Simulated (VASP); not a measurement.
Calculation: TPSS meta-GGA, VASP's PBE PAW potentials (set 64) (plane waves; VASP). For the first row: Numerical set-up: 520 eV cut-off, 8×8×8 Γ-centred mesh, Gaussian smearing of 0.050 eV, potentials Ga_d P.

```json
[
 {"system": "GaP (zinc blende)", "energy (eV/atom)": "-10.8702"},
 {"system": "Ga atom", "energy (eV/atom)": "-8.1120"},
 {"system": "P atom", "energy (eV/atom)": "-6.7851"}
]
```

Atoms are spin-polarised in a large box without symmetry, with the spin fixed by Hund's rule, and may not be in the lowest state of each functional; no zero-point energy is added.

Question: What is the cohesive energy per atom of GaP?

Answer: The references average (1×(-8.1120) + 1×(-6.7851))/2 = -7.4486 eV, so the cohesive energy is -7.4486 − (-10.8702) = 3.422 eV/atom. Measured: 3.610 eV/atom at 0 K (as given by Daniel Mejia-Rodriguez et al., Physical Review B (2018), arXiv:1807.09216; static lattice: zero-point vibration energy added).
